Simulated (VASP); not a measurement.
# ThP (Fm-3m) in VASP: notebook

ThP is run at these levels: r2SCAN; tasks: single point, relaxation of cell and atoms.

Program: VASP 6.6.1. These are calculated values, not measurements. Logs are shortened: lines on timing, memory, paths and dates and some standing lists are left out, and cuts for length are marked.

**1. The cell of the first run**

The structure is cubic, space group Fm-3m (No. 225). Conventional cell: a = 5.869 Å, b = 5.869 Å, c = 5.869 Å, α = 90.00°, β = 90.00°, γ = 90.00°. Within 3.9 Å of Th (site symmetry m-3m) lie 6 P at 2.93 Å. Within 3.9 Å of P (site symmetry m-3m) lie 6 Th at 2.93 Å.

**2. Single point, r2SCAN**

Input file POSCAR:

```
ThP
1.0
    0.0000000000      2.9344769803      2.9344769803
    2.9344769803      0.0000000000      2.9344769803
    2.9344769803      2.9344769803      0.0000000000
Th P
1 1
Direct
    0.5000000000      0.5000000000      0.5000000000
    0.0000000000      0.0000000000      0.0000000000
```

Input file INCAR.step1:

```
SYSTEM = ThP
ALGO = Normal
EDIFF = 1E-4
ENCUT = 520
GGA = PE
ISMEAR = -1
LASPH = .TRUE.
LCHARG = .FALSE.
LREAL = .FALSE.
LWAVE = .TRUE.
NBANDS = 16
NELM = 100
PREC = Accurate
SIGMA = 0.05
```

Input file INCAR.step2:

```
SYSTEM = ThP
ALGO = Normal
EDIFF = 1E-6
ENCUT = 520
ISIF = 2
ISMEAR = -1
ISTART = 1
LASPH = .TRUE.
LCHARG = .FALSE.
LMIXTAU = .TRUE.
LREAL = .FALSE.
LWAVE = .FALSE.
METAGGA = R2SCAN
NBANDS = 16
NELM = 100
PREC = Accurate
SIGMA = 0.05
```

Input file KPOINTS:

```
k-points
0
G
  10 10 10
  0 0 0
```

Potentials or basis: VASP PAW PBE potentials, release 64 (Th, P).

Command:

```sh
$ cat potpaw_PBE.64/Th/POTCAR potpaw_PBE.64/P/POTCAR > POTCAR
$ cp INCAR.step1 INCAR
$ mpirun -np 1 vasp_std > vasp.out
$ cp INCAR.step2 INCAR
$ mpirun -np 1 vasp_std > vasp.out
```

OUTCAR:

```text
SYSTEM = ThP
   EDIFF = 1E-6
   ENCUT = 520
   ISIF = 2
   ISMEAR = -1
   ISTART = 1
   LASPH = .TRUE.
   LREAL = .FALSE.
   METAGGA = R2SCAN
   NELM = 100
   PREC = Accurate

 ion  position               nearest neighbor table
   1  0.500  0.500  0.500-   2 2.93   2 2.93   2 2.93   2 2.93   2 2.93   2 2.93
   2  0.000  0.000  0.000-   1 2.93   1 2.93   1 2.93   1 2.93   1 2.93   1 2.93

  LATTYP: Found a face centered cubic cell.
 ALAT       =     5.8689539606

  Lattice vectors:

 A1 = (   0.0000000000,   2.9344769803,   2.9344769803)
 A2 = (   2.9344769803,   0.0000000000,   2.9344769803)
 A3 = (   2.9344769803,   2.9344769803,   0.0000000000)

Analysis of symmetry for initial positions (statically):
=====================================================================
 Subroutine PRICEL returns:
 Original cell was already a primitive cell.

 Routine SETGRP: Setting up the symmetry group for a
 face centered cubic supercell.

 Subroutine GETGRP returns: Found 48 space group operations
 (whereof 48 operations were pure point group operations)
 out of a pool of 48 trial point group operations.

The static configuration has the point symmetry O_h .

Analysis of symmetry for dynamics (positions and initial velocities):
=====================================================================
 Subroutine PRICEL returns:
 Original cell was already a primitive cell.

 Routine SETGRP: Setting up the symmetry group for a
 face centered cubic supercell.

 Subroutine GETGRP returns: Found 48 space group operations
 (whereof 48 operations were pure point group operations)
 out of a pool of 48 trial point group operations.

The dynamic configuration has the point symmetry O_h .

 Subroutine INISYM returns: Found 48 space group operations
 (whereof 48 operations are pure point group operations),
 and found     1 'primitive' translations

----------------------------------------------------------------------------------------

                                     Primitive cell

  volume of cell :      50.5385

  direct lattice vectors                    reciprocal lattice vectors
     0.000000000  2.934476980  2.934476980    -0.170388115  0.170388115  0.170388115
     2.934476980  0.000000000  2.934476980     0.170388115 -0.170388115  0.170388115
     2.934476980  2.934476980  0.000000000     0.170388115  0.170388115 -0.170388115

  length of vectors
     4.149977144  4.149977144  4.149977144     0.295120871  0.295120871  0.295120871

  position of ions in fractional coordinates (direct lattice)
     0.500000000  0.500000000  0.500000000
     0.000000000  0.000000000  0.000000000

  ion indices of the primitive-cell ions
   primitive index   ion index
                 1           1
                 2           2

----------------------------------------------------------------------------------------

 KPOINTS: k-points

Automatic generation of k-mesh.
 Grid dimensions read from file:
 generate k-points for:   10   10   10

 Generating k-lattice:

  Cartesian coordinates                     Fractional coordinates (reciprocal lattice)
    -0.017038811  0.017038811  0.017038811     0.100000000  0.000000000  0.000000000
     0.017038811 -0.017038811  0.017038811     0.000000000  0.100000000  0.000000000
     0.017038811  0.017038811 -0.017038811     0.000000000  0.000000000  0.100000000

  Length of vectors
     0.029512087  0.029512087  0.029512087

  Shift w.r.t. Gamma in fractional coordinates (k-lattice)
     0.000000000  0.000000000  0.000000000

 Subroutine IBZKPT returns following result:
 ===========================================

 Found     47 irreducible k-points:

 Following reciprocal coordinates:
            Coordinates               Weight
  0.000000  0.000000  0.000000      1.000000
  0.100000  0.000000  0.000000      8.000000
  0.200000  0.000000  0.000000      8.000000
  0.300000  0.000000  0.000000      8.000000
  0.400000  0.000000  0.000000      8.000000
  0.500000  0.000000  0.000000      4.000000
[... 16 lines left out ...]
  0.300000  0.300000  0.000000      6.000000
  0.400000  0.300000  0.000000     24.000000
 [... further k-points ...]
   k-points           NKPTS =     47   k-points in BZ     NKDIM =     47   number of bands    NBANDS=     16
   number of dos      NEDOS =    301   number of ions     NIONS =      2
   total plane-waves  NPLWV =  32768
   dimension x,y,z NGX =    32 NGY =   32 NGZ =   32
   dimension x,y,z NGXF=    64 NGYF=   64 NGZF=   64
   ions per type =               1   1
   NGX,Y,Z   is equivalent  to a cutoff of  12.82, 12.82, 12.82 a.u.
   NGXF,Y,Z  is equivalent  to a cutoff of  25.64, 25.64, 25.64 a.u.
 SYSTEM =  ThP
   PREC   = accura    normal or accurate (medium, high low for compatibility)
   ISTART =      1    job   : 0-new  1-cont  2-samecut
   ICHARG =      0    charge: 1-file 2-atom 10-const
   ISPIN  =      1    spin polarized calculation?
   LNONCOLLINEAR =      F non collinear calculations
   LSORBIT =      F    spin-orbit coupling
   LASPH  =      T    aspherical Exc in radial PAW
   ENCUT  =  520.0 eV  38.22 Ry    6.18 a.u.   7.72  7.72  7.72*2*pi/ulx,y,z
   NELM   =    100;   NELMIN=  2; NELMDL=  0     # of ELM steps
   EDIFF  = 0.1E-05   stopping-criterion for ELM
   LREAL  =      F    real-space projection
   EDIFFG = 0.1E-04   stopping-criterion for IOM
   NSW    =      0    number of steps for IOM
   IBRION =     -1    ionic relax: 0-MD 1-quasi-New 2-CG
   NFREE  =      0    steps in history (QN), initial steepest desc. (CG)
   ISIF   =      2    stress and relaxation
   ISYM   =      2    0-nonsym 1-usesym 2-fastsym
   POTIM  = 0.5000    time-step for ionic-motion
   TEBEG  =    0.0;   TEEND  =   0.0 temperature during run
   PSTRESS=    0.0 pullay stress
   NELECT =      17.0000    total number of electrons
   NUPDOWN=      -1.0000    fix difference up-down
   EMIN   =  10.00;   EMAX   =-10.00  energy-range for DOS
   EFERMI =   0.00;   METHOD = LEGACY
   ISMEAR =    -1;   SIGMA  =   0.05  broadening in eV -4-tet -1-fermi 0-gaus
   EFERMI_NEDOS =   21; number of points for ismear=-14 and -15
   IALGO  =     38    algorithm
   IMIX   =      4    mixing-type and parameters
     AMIX     =   0.40;   BMIX     =  1.00
     AMIX_MAG =   1.60;   BMIX_MAG =  1.00
  volume/ion in A,a.u.               =      25.27       170.53
  Fermi-wavevector in a.u.,A,eV,Ry     =   1.138546  2.151539 17.637043  1.296286
  Thomas-Fermi vector in A             =   2.275250
   LORBIT       =      0    0 simple, 1 ext, 2 COOP (PROOUT), +10 PAW based schemes
   METAGGA = R2SCAN    functional components
   LHFCALC =     F    Hartree Fock is set to
   AEXX    =    0.0000 exact exchange contribution
   IVDW    =     0    specifies the selected vdW correction
   LEPSILON=     F    determine dielectric tensor
   LRPA    =     F    only Hartree local field effects (RPA)
 non-spin polarized calculation
  energy-cutoff  :      520.00
  volume of cell :       50.54
 maximum number of plane-waves:      1380
   NGX = 15   NGY = 15   NGZ = 15

 number of electron      17.0000000 magnetization

 Free energy of the ion-electron system (eV)
  ---------------------------------------------------
  ext. energy  EPLUGINS =         0.00000000
  ---------------------------------------------------
  free energy    TOTEN  =       -85.93188054 eV

  energy without entropy =      -85.92121932  energy(sigma->0) =      -85.92654993

 E-fermi :   7.7039     XC(G=0): -11.1413

 val. band max:        7.6642188983   @ k =  -0.3000   0.5000   0.2000
 cond. band min:       7.7201159845   @ k =  -0.4000   0.4000   0.2000
 fundamental gap:      0.0558970862
 Fermi energy:         7.7038857418

 k-point     1 :       0.0000    0.0000    0.0000
  band No.  band energies     occupation
      1     -33.3539      2.00000
      2     -10.5613      2.00000
      3     -10.5613      2.00000
      4     -10.5613      2.00000
      5      -4.0794      2.00000
      6       5.6871      2.00000
[... 8 lines left out ...]
     15      10.5642      0.00000
     16      10.5648      0.00000

 k-point     2 :       0.1000    0.0000    0.0000
  band No.  band energies     occupation
      1     -33.3499      2.00000
      2     -10.6779      2.00000
      3     -10.5684      2.00000
      4     -10.5684      2.00000
      5      -3.8724      2.00000
      6       5.2193      2.00000
[... 8 lines left out ...]
     15      10.5681      0.00000
     16      10.6045      0.00000

 k-point     3 :       0.2000    0.0000    0.0000
  band No.  band energies     occupation
      1     -33.3395      2.00000
      2     -10.9590      2.00000
      3     -10.5870      2.00000
      4     -10.5870      2.00000
      5      -3.3364      2.00000
      6       4.2444      2.00000
[... 8 lines left out ...]
     15      10.5781      0.00000
     16      10.7357      0.00000

 k-point     4 :       0.3000    0.0000    0.0000
  band No.  band energies     occupation
      1     -33.3264      2.00000
      2     -11.2689      2.00000
      3     -10.6096      2.00000
      4     -10.6096      2.00000
      5      -2.6594      2.00000
      6       3.2453      2.00000
[... 8 lines left out ...]
     15      10.5906      0.00000
     16      10.9808      0.00000
[... 324 lines left out ...]
 k-point    22 :      -0.2000    0.2000    0.0000
  band No.  band energies     occupation
      1     -33.3220      2.00000
      2     -11.2120      2.00000
      3     -10.7911      2.00000
      4     -10.5964      2.00000
      5      -2.6528      2.00000
      6       3.0935      2.00000
[... 8 lines left out ...]
     15      10.5133      0.00000
     16      11.0424      0.00000

 k-point    23 :       0.3000    0.3000    0.0000
  band No.  band energies     occupation
      1     -33.3176      2.00000
      2     -11.1383      2.00000
      3     -10.7581      2.00000
      4     -10.7581      2.00000
      5      -3.1589      2.00000
      6       3.6595      2.00000
[... 8 lines left out ...]
     15      10.5311      0.00000
     16      11.1034      0.00000

 k-point    24 :       0.4000    0.3000    0.0000
  band No.  band energies     occupation
      1     -33.3094      2.00000
      2     -11.2336      2.00000
      3     -10.8170      2.00000
      4     -10.7878      2.00000
      5      -3.1455      2.00000
      6       4.0108      2.00000
[... 8 lines left out ...]
     15      10.4884      0.00000
     16      11.2298      0.00000

 [... further k-points ...]

------------------------ aborting loop because EDIFF is reached ----------------------------------------

  FORCE on cell =-STRESS in cart. coord.  units (eV):
  Direction    XX          YY          ZZ          XY          YZ          ZX
  --------------------------------------------------------------------------------------
  -------------------------------------------------------------------------------------
  Total       -0.0466169     -0.0466169     -0.0466169      0.0000000      0.0000000      0.0000000
  in kB       -1.4778565     -1.4778565     -1.4778565      0.0000000      0.0000000      0.0000000
  external PRESSURE =      -1.4778565 kB  Pullay stress =       0.0000000 kB

 VOLUME and BASIS-vectors are now :
 -----------------------------------------------------------------------------
  energy-cutoff  :      520.00
  volume of cell :       50.54
      direct lattice vectors                 reciprocal lattice vectors
     0.000000000  2.934476980  2.934476980    -0.170388115  0.170388115  0.170388115
     2.934476980  0.000000000  2.934476980     0.170388115 -0.170388115  0.170388115
     2.934476980  2.934476980  0.000000000     0.170388115  0.170388115 -0.170388115

 POSITION                                       TOTAL-FORCE (eV/Angst)
 -----------------------------------------------------------------------------------
      2.93448      2.93448      2.93448         0.000000      0.000000     -0.000000
      0.00000      0.00000      0.00000         0.000000     -0.000000      0.000000
 -----------------------------------------------------------------------------------
    total drift:                                0.000000     -0.000000      0.000000

  FREE ENERGIE OF THE ION-ELECTRON SYSTEM (eV)
  ---------------------------------------------------
  free  energy   TOTEN  =       -85.9318805404 eV

  energy  without entropy=      -85.9212193200  energy(sigma->0) =      -85.92654993
```

Wall time 1.8 min (1 thread of AMD EPYC 9R45 (Zen 5), shared host); peak memory 0.19 GiB.

Results:

```yaml
Free_energy: -85.9319 eV
Pressure: -0.1 GPa
Band_gap_on_the_k_mesh: zero (an odd number of electrons rules out a gap without spin polarisation)
```

Levels at points of the mesh, in eV from the Fermi level:
```csv
k point,band 5,band 6,band 7,band 8,band 9,band 10,band 11,band 12
"(0.00, 0.00, 0.00)",-11.78,-2.02,-2.02,-2.02,0.14,0.14,0.14,1.19
"(0.50, 0.00, 0.00)",-9.51,-5.54,-3.84,-3.84,1.05,1.65,1.65,2.40
"(0.50, 0.50, 0.00)",-11.24,-2.29,-2.11,-1.93,-1.93,2.07,2.12,2.36
```

Caveat: the PAW data sets were made with another functional, which shifts forces and pressure a little; spin-orbit coupling is left out, which moves the levels of the heavy elements.

(Continued in part 2 of 2.)
